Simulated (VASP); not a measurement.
# Si31Ge (a cell with a defect) in VASP: notebook

Runs on Si31Ge (a cell with a defect). Level: PBE. Tasks: single point.

Everything below comes from runs of VASP 6.6.1. Logs are shortened: lines on timing, memory, paths and dates and some standing lists are left out, and cuts for length are marked.

### Step 1. The cell of the first run

The cell holds a defect, 32 atoms: a = 9.474 Å, b = 9.474 Å, c = 9.474 Å, α = 109.47°, β = 109.47°, γ = 109.47°.

### Step 2. Single point, PBE

Contents of INCAR:

```
ALGO = Normal ; EDIFF = 1E-6
ENCUT = 410 ; GGA = PE
GGA_COMPAT = F ; ISIF = 2
ISMEAR = -1 ; LASPH = T
LCHARG = F ; LREAL = Auto
LWAVE = F ; NBANDS = 91
NELM = 120 ; PREC = Accurate
SIGMA = 0.01
```

Contents of KPOINTS:

```
Automatic mesh
0
Gamma
  1 1 1
  0.25 0.25 0.25
```

Contents of POSCAR:

```
Si31Ge
1.0
   -5.4697269702      5.4697269702      5.4697269702
    5.4697269702     -5.4697269702      5.4697269702
    5.4697269702      5.4697269702     -5.4697269702
Si Ge
31 1
Direct
    0.0011307721      0.0018684013      0.2513433301
    0.0012281970      0.2525644839      0.0011104203
    0.0003372426      0.5014733741      0.7506936076
    0.0002275009      0.7517747707      0.5006165354
    0.2515022519      0.0020666322      0.0009704123
    0.2505014743      0.2512360522      0.7499493622
    0.2465129147      0.5016801651      0.5004894605
    0.2505723301      0.7508493680      0.2503401927
    0.5008781608      0.0013472848      0.7509234086
    0.5006970165      0.2471515510      0.5005035375
    0.5007130889      0.5016097594      0.2464737607
    0.5008133586      0.7518479696      0.0001837712
    0.7509758976      0.0013010469      0.5006804114
    0.7501706709      0.2513469405      0.2502436771
    0.7510832300      0.5017641550      0.0002051489
    0.7550230963      0.7557605861      0.7547793548
    0.0005583555      0.0014062671      0.5006056691
   -0.0003705779      0.2509767342      0.2501197337
    0.0007442634      0.5017896127      0.0005109906
    0.0019849396      0.7523221034      0.7514442678
    0.2502998043      0.0002311632      0.2500318378
    0.2503412502      0.2512977984     -0.0005419769
    0.2499314524      0.5014869777      0.7508492748
    0.2500533721      0.7522125623      0.5006781739
    0.5008437964      0.0016267780      0.0005932195
    0.5007918482      0.2509510907      0.7510941574
    0.5008749680      0.7520691149      0.2498568719
    0.7516672114      0.0028943098      0.7515272749
    0.7512264692      0.2507966023      0.5004550345
    0.7510662229      0.5014932523      0.2497437909
    0.7514961451      0.7523197126      0.0016325081
    0.5007319510      0.5014858228      0.5006108301
```

Potentials or basis: VASP PAW PBE potentials, release 64 (Si, Ge_d).

Launch:

```console
> cat potpaw_PBE.64/Si/POTCAR potpaw_PBE.64/Ge_d/POTCAR > POTCAR
> mpirun -np 1 vasp_std > vasp.out
```

OUTCAR:

```text
EDIFF = 1E-6
   ENCUT = 410
   GGA = PE
   ISIF = 2
   ISMEAR = -1
   LASPH = T
   LREAL = Auto
   NELM = 120
   PREC = Accurate

 ion  position               nearest neighbor table
   1  0.001  0.002  0.251-  17 2.36  31 2.36  18 2.37  21 2.37
   2  0.001  0.253  0.001-  19 2.36  28 2.36  18 2.37  22 2.37
   3  0.000  0.501  0.751-  23 2.36  19 2.36  29 2.37  20 2.37
   4  0.000  0.752  0.501-  17 2.36  24 2.37  20 2.37  30 2.37
   5  0.252  0.002  0.001-  20 2.36  25 2.36  21 2.37  22 2.37
   6  0.251  0.251  0.750-  22 2.36  17 2.37  26 2.37  23 2.37
[... 24 lines left out ...]
  31  0.751  0.752  0.002-  16 2.36   1 2.36  15 2.37  12 2.37
  32  0.501  0.501  0.501-  11 2.41   7 2.41  16 2.41  10 2.41

  LATTYP: Found a body centered cubic cell.
 ALAT       =    10.9394539404

  Lattice vectors:

 A1 = (  -5.4697269702,   5.4697269702,   5.4697269702)
 A2 = (   5.4697269702,  -5.4697269702,   5.4697269702)
 A3 = (   5.4697269702,   5.4697269702,  -5.4697269702)

Analysis of symmetry for initial positions (statically):
=====================================================================
 Subroutine PRICEL returns:
 Original cell was already a primitive cell.

 Routine SETGRP: Setting up the symmetry group for a
 body centered cubic supercell.

 Subroutine GETGRP returns: Found  1 space group operations
 (whereof  1 operations were pure point group operations)
 out of a pool of 48 trial point group operations.

The static configuration has the point symmetry C_1 .

Analysis of symmetry for dynamics (positions and initial velocities):
=====================================================================
 Subroutine PRICEL returns:
 Original cell was already a primitive cell.

 Routine SETGRP: Setting up the symmetry group for a
 body centered cubic supercell.

 Subroutine GETGRP returns: Found  1 space group operations
 (whereof  1 operations were pure point group operations)
 out of a pool of 48 trial point group operations.

The dynamic configuration has the point symmetry C_1 .

 Subroutine INISYM returns: Found  1 space group operations
 (whereof  1 operations are pure point group operations),
 and found     1 'primitive' translations

----------------------------------------------------------------------------------------

[... 130 lines left out ...]
   EDIFFG = 0.1E-04   stopping-criterion for IOM
   NSW    =      0    number of steps for IOM
   IBRION =     -1    ionic relax: 0-MD 1-quasi-New 2-CG
   NFREE  =      0    steps in history (QN), initial steepest desc. (CG)
   ISIF   =      2    stress and relaxation
   ISYM   =      2    0-nonsym 1-usesym 2-fastsym
   POTIM  = 0.5000    time-step for ionic-motion
   TEBEG  =    0.0;   TEEND  =   0.0 temperature during run
   PSTRESS=    0.0 pullay stress
   NELECT =     138.0000    total number of electrons
   NUPDOWN=      -1.0000    fix difference up-down
   EMIN   =  10.00;   EMAX   =-10.00  energy-range for DOS
   EFERMI =   0.00;   METHOD = LEGACY
   ISMEAR =    -1;   SIGMA  =   0.01  broadening in eV -4-tet -1-fermi 0-gaus
   EFERMI_NEDOS =   21; number of points for ismear=-14 and -15
   IALGO  =     38    algorithm
   IMIX   =      4    mixing-type and parameters
     AMIX     =   0.40;   BMIX     =  1.00
     AMIX_MAG =   1.60;   BMIX_MAG =  1.00
  volume/ion in A,a.u.               =      20.46       138.04
  Fermi-wavevector in a.u.,A,eV,Ry     =   0.974351  1.841257 12.916832  0.949360
  Thomas-Fermi vector in A             =   2.104804
   LORBIT       =      0    0 simple, 1 ext, 2 COOP (PROOUT), +10 PAW based schemes
   GGA     = PE    functional components
   LHFCALC =     F    Hartree Fock is set to
   AEXX    =    0.0000 exact exchange contribution
   IVDW    =     0    specifies the selected vdW correction
   LEPSILON=     F    determine dielectric tensor
   LRPA    =     F    only Hartree local field effects (RPA)
 non-spin polarized calculation
  energy-cutoff  :      410.00
  volume of cell :      654.57
 maximum number of plane-waves:     12328
 NGX is ok and might be reduce to    64
   NGX = 31   NGY = 31   NGZ = 31

 number of electron     138.0000004 magnetization

 Free energy of the ion-electron system (eV)
  ---------------------------------------------------
  ext. energy  EPLUGINS =         0.00000000
  ---------------------------------------------------
  free energy    TOTEN  =      -170.04951998 eV

  energy without entropy =     -170.04951998  energy(sigma->0) =     -170.04951998

 E-fermi :   5.1972     XC(G=0):  -9.3355

 val. band max:        4.9487224996   @ k =   0.2500   0.2500   0.2500
 cond. band min:       7.0518027256   @ k =   0.2500   0.2500   0.2500
 fundamental gap:      2.1030802259
 Fermi energy:         5.1971996686

 k-point     1 :       0.2500    0.2500    0.2500
  band No.  band energies     occupation
      1     -18.4186      2.00000
      2     -18.4184      2.00000
      3     -18.4183      2.00000
      4     -18.3949      2.00000
      5     -18.3948      2.00000
      6      -5.4959      2.00000
[... 73 lines left out ...]
     80       7.2570      0.00000
     81       7.2579      0.00000
 [bands above 81 left out]

------------------------ aborting loop because EDIFF is reached ----------------------------------------

  FORCE on cell =-STRESS in cart. coord.  units (eV):
  Direction    XX          YY          ZZ          XY          YZ          ZX
  --------------------------------------------------------------------------------------
  -------------------------------------------------------------------------------------
  Total        2.7030872      2.7022210      2.7050407     -0.0063539     -0.0211657     -0.0017514
  in kB        6.6162773      6.6141571      6.6210588     -0.0155522     -0.0518066     -0.0042867
  external PRESSURE =       6.6171644 kB  Pullay stress =       0.0000000 kB

 VOLUME and BASIS-vectors are now :
 -----------------------------------------------------------------------------
  energy-cutoff  :      410.00
  volume of cell :      654.57
      direct lattice vectors                 reciprocal lattice vectors
    -5.469726970  5.469726970  5.469726970     0.000000000  0.091412241  0.091412241
     5.469726970 -5.469726970  5.469726970     0.091412241  0.000000000  0.091412241
     5.469726970  5.469726970 -5.469726970     0.091412241  0.091412241  0.000000000

 POSITION                                       TOTAL-FORCE (eV/Angst)
 -----------------------------------------------------------------------------------
      1.37881      1.37074     -1.35837        -0.010107     -0.000124      0.000162
      1.38081     -1.36867      1.38210        -0.010981     -0.000422     -0.007043
      6.84717      1.36501     -1.36132         0.006115      0.005930      0.001707
      6.84899     -1.37252      1.37501        -0.007125      0.003051      0.005496
     -1.35904      1.36965      1.38164        -0.000651     -0.000333     -0.003145
      4.10604      4.09800     -1.35765         0.000731     -0.013181     -0.004062
[... 24 lines left out ...]
      0.01343      0.00442      8.21653         0.012793      0.003508     -0.000657
      2.74233      2.73408      2.74365         0.001496      0.001132     -0.001012
 -----------------------------------------------------------------------------------
    total drift:                               -0.036705      0.005014     -0.044289

  FREE ENERGIE OF THE ION-ELECTRON SYSTEM (eV)
  ---------------------------------------------------
  free  energy   TOTEN  =      -170.0495199766 eV

  energy  without entropy=     -170.0495199766  energy(sigma->0) =     -170.04951998
```

OSZICAR:

```text
N       E                     dE             d eps       ncg     rms          rms(c)
DAV:   1     0.493448631637E+03    0.49345E+03   -0.45404E+04   182   0.121E+03
DAV:   2    -0.940644859783E+02   -0.58751E+03   -0.54281E+03   206   0.211E+02
DAV:   3    -0.169190540460E+03   -0.75126E+02   -0.72186E+02   209   0.878E+01
DAV:   4    -0.172853440652E+03   -0.36629E+01   -0.35952E+01   212   0.216E+01
DAV:   5    -0.172996694781E+03   -0.14325E+00   -0.14303E+00   236   0.404E+00    0.192E+01
DAV:   6    -0.170949465277E+03    0.20472E+01   -0.11496E+00   204   0.249E+00    0.118E+01
DAV:   7    -0.170021772809E+03    0.92769E+00   -0.24691E+00   204   0.352E+00    0.729E-01
DAV:   8    -0.170043353915E+03   -0.21581E-01   -0.14662E-01   220   0.126E+00    0.294E-01
DAV:   9    -0.170047927128E+03   -0.45732E-02   -0.83572E-03   220   0.296E-01    0.239E-01
DAV:  10    -0.170049120765E+03   -0.11936E-02   -0.13629E-03   204   0.107E-01    0.854E-02
DAV:  11    -0.170049511349E+03   -0.39058E-03   -0.61941E-04   204   0.839E-02    0.129E-02
DAV:  12    -0.170049517707E+03   -0.63579E-05   -0.23150E-05   236   0.128E-02    0.126E-02
DAV:  13    -0.170049520041E+03   -0.23339E-05   -0.43280E-06   188   0.731E-03    0.349E-03
DAV:  14    -0.170049519977E+03    0.64612E-07   -0.73294E-07   124   0.328E-03
   1 F= -.17004952E+03 E0= -.17004952E+03  d E =-.236778E-10
```

stdout:

```text
POSCAR found type information on POSCAR SiGe
 POSCAR found :  2 types and      32 ions
 scaLAPACK will be used
 LDA part: xc-table for (Slater+PW92), standard interpolation
 POSCAR, INCAR and KPOINTS ok, starting setup
 FFT: planning ... GRIDC
 FFT: planning ... GRID_SOFT
 FFT: planning ... GRID
 WAVECAR not read
 entering main loop
```

It took 1.7 min on 1 thread of Intel Xeon (Emerald Rapids), shared host; peak memory 0.53 GiB.

Results:

| Quantity | Value |
| --- | --- |
| Free energy | -170.0495 eV |
| Pressure | 0.7 GPa |
| Largest force | 0.027 eV/Å |
| Band gap on the k mesh | 2.10 eV |

Forces on the atoms (eV/Å):
```
Si  -0.010  0.000  0.000
Si  -0.011  0.000 -0.007
Si   0.006  0.006  0.002
Si  -0.007  0.003  0.005
Si  -0.001  0.000 -0.003
Si   0.001 -0.013 -0.004
Si  -0.011  0.015  0.005
Si   0.003 -0.010  0.004
Si   0.002  0.002 -0.004
Si   0.016 -0.012  0.018
Si   0.004  0.011 -0.001
Si   0.001 -0.009 -0.004
Si  -0.008  0.006  0.000
Si  -0.008  0.005 -0.003
Si  -0.002  0.006 -0.011
Si  -0.006 -0.016 -0.006
Si   0.004  0.004  0.012
Si   0.010 -0.005  0.009
Si  -0.004  0.009 -0.006
Si  -0.006 -0.004  0.005
Si   0.009 -0.002  0.001
Si   0.000  0.003 -0.008
Si   0.000  0.013  0.006
Si  -0.005 -0.001 -0.003
Si  -0.001 -0.001 -0.005
Si  -0.007  0.000  0.003
Si   0.004  0.001 -0.006
Si  -0.003 -0.007 -0.001
Si   0.010 -0.009 -0.004
Si   0.006  0.003  0.006
Si   0.013  0.004 -0.001
Ge   0.001  0.001 -0.001
```

Levels at points of the mesh, in eV from the valence-band top:
| k point | band 66 | band 67 | band 68 | band 69 | band 70 | band 71 | band 72 | band 73 |
| --- | --- | --- | --- | --- | --- | --- | --- | --- |
| (0.25, 0.25, 0.25) | -0.07 | 0.00 | 0.00 | 0.00 | 2.10 | 2.20 | 2.20 | 2.20 |

Caveat: the k points lie up to 0.81 Å⁻¹ apart.

### Step 3. Single point, PBE

Contents of INCAR:

```
SYSTEM = Si31Ge
  PREC = Accurate
  ENCUT = 410
  EDIFF = 1E-6
  ISMEAR = -1
  SIGMA = 0.01
  LREAL = Auto
  LASPH = .TRUE.
  NELM = 120
  ALGO = Normal
  ISIF = 2
  LWAVE = .FALSE.
  LCHARG = .FALSE.
  GGA = PE
  NELECT = 137.0
  NBANDS = 91
  GGA_COMPAT = .FALSE.
```

KPOINTS is that of step 2.

Contents of POSCAR:

```
Si31Ge
1.0
   -5.4697269700      5.4697269700      5.4697269700
    5.4697269700     -5.4697269700      5.4697269700
    5.4697269700      5.4697269700     -5.4697269700
Si Ge
31 1
Direct
    0.0027453955      0.0024166671      0.2535944314
    0.0027901202      0.2533132836      0.0028459624
    0.0007544542      0.4999308277      0.7515084165
    0.0007745202      0.7511983832      0.5003206561
    0.2535894264      0.0024065939      0.0028225514
    0.2510516087      0.2507272048      0.7498210148
    0.2473151939      0.5031101662      0.5034307723
    0.2509683062      0.7494423046      0.2509953731
    0.5002649566      0.0004826250      0.7515307631
    0.5033464926      0.2468434612      0.5033447679
    0.5034516158      0.5031524799      0.2473688321
    0.5002883213      0.7511669649      0.0007573679
    0.7515396558      0.0004575057      0.5003206793
    0.7497560958      0.2507080072      0.2510546220
    0.7514519500      0.4999248189      0.0007185313
    0.7595885603      0.7592342248      0.7596478683
    0.0005899183      0.0002594357      0.5015469440
   -0.0021397868      0.2486289996      0.2490154563
    0.0005619664      0.5012392358      0.0006040943
    0.0014257896      0.7488431304      0.7491932167
    0.2490275821     -0.0023615809      0.2490626401
    0.2489377406      0.2485650286     -0.0021566745
    0.2500488475      0.5003094395      0.7521092737
    0.2500075903      0.7517730005      0.5006093018
    0.5015657998      0.0002211914      0.0005678948
    0.5006443052      0.2497544414      0.7520995573
    0.5005749803      0.7517672377      0.2499927990
    0.7491244819      0.0010528912      0.7491404346
    0.7520969316      0.2497377514      0.5006786087
    0.7520813619      0.5002847819      0.2500068302
    0.7492552905      0.7488925781      0.0015139666
    0.4962689405      0.4958832019      0.4962672490
```

Potentials or basis: VASP PAW PBE potentials, release 64 (Si, Ge_d).

Launch:

```console
> cat potpaw_PBE.64/Si/POTCAR potpaw_PBE.64/Ge_d/POTCAR > POTCAR
> mpirun -np 1 vasp_std > vasp.out
```

It used 110 s of CPU time on 1 thread of Intel Xeon 8481C, on a shared host.

It converged, with:

```yaml
Free_energy: -175.0348 eV
Largest_force: 0.010 eV/Å
```

Forces on the atoms (eV/Å):
```
Si  -0.002 -0.001  0.001
Si  -0.004 -0.001 -0.002
Si   0.001  0.000  0.003
Si  -0.001  0.000 -0.004
Si  -0.003 -0.002  0.001
Si  -0.002 -0.002 -0.003
Si  -0.006  0.003  0.002
Si   0.002 -0.001  0.003
Si  -0.004 -0.001  0.003
Si   0.008 -0.003  0.006
Si   0.000  0.002 -0.008
Si  -0.004  0.003  0.001
Si   0.001 -0.004 -0.001
Si  -0.003  0.001  0.000
Si   0.003  0.002  0.001
Si  -0.002 -0.005  0.000
Si   0.002  0.001  0.000
Si   0.002  0.002  0.003
Si  -0.003 -0.002 -0.001
Si   0.003  0.001 -0.001
Si  -0.002  0.000 -0.004
Si   0.007  0.003  0.003
Si  -0.001 -0.002  0.001
Si  -0.003  0.004  0.000
Si   0.005 -0.002 -0.002
Si  -0.001 -0.003  0.000
Si   0.002  0.004 -0.002
Si   0.002  0.006 -0.001
Si  -0.001 -0.002 -0.001
Si   0.003  0.000 -0.001
Si   0.001 -0.003  0.001
Ge   0.002  0.001  0.001
```

Levels at points of the mesh, in eV from the Fermi level:
```
           k point  band 65  band 66  band 67  band 68  band 69  band 70  band 71  band 72  band 73  band 74
(0.25, 0.25, 0.25)    -0.11    -0.11    -0.08    -0.08     0.00     2.04     2.15     2.15     2.15     2.17
```

Caveat: the k points lie up to 0.81 Å⁻¹ apart, too coarse for converged energies and pressures of a metal; the cell carries a net charge on a neutralising background, which shifts energy and pressure; the cell is charged against a uniform background, so pressure and absolute levels hang on convention; an odd number of electrons without spin polarisation forces a metal; a magnetic or distorted state may lie lower.
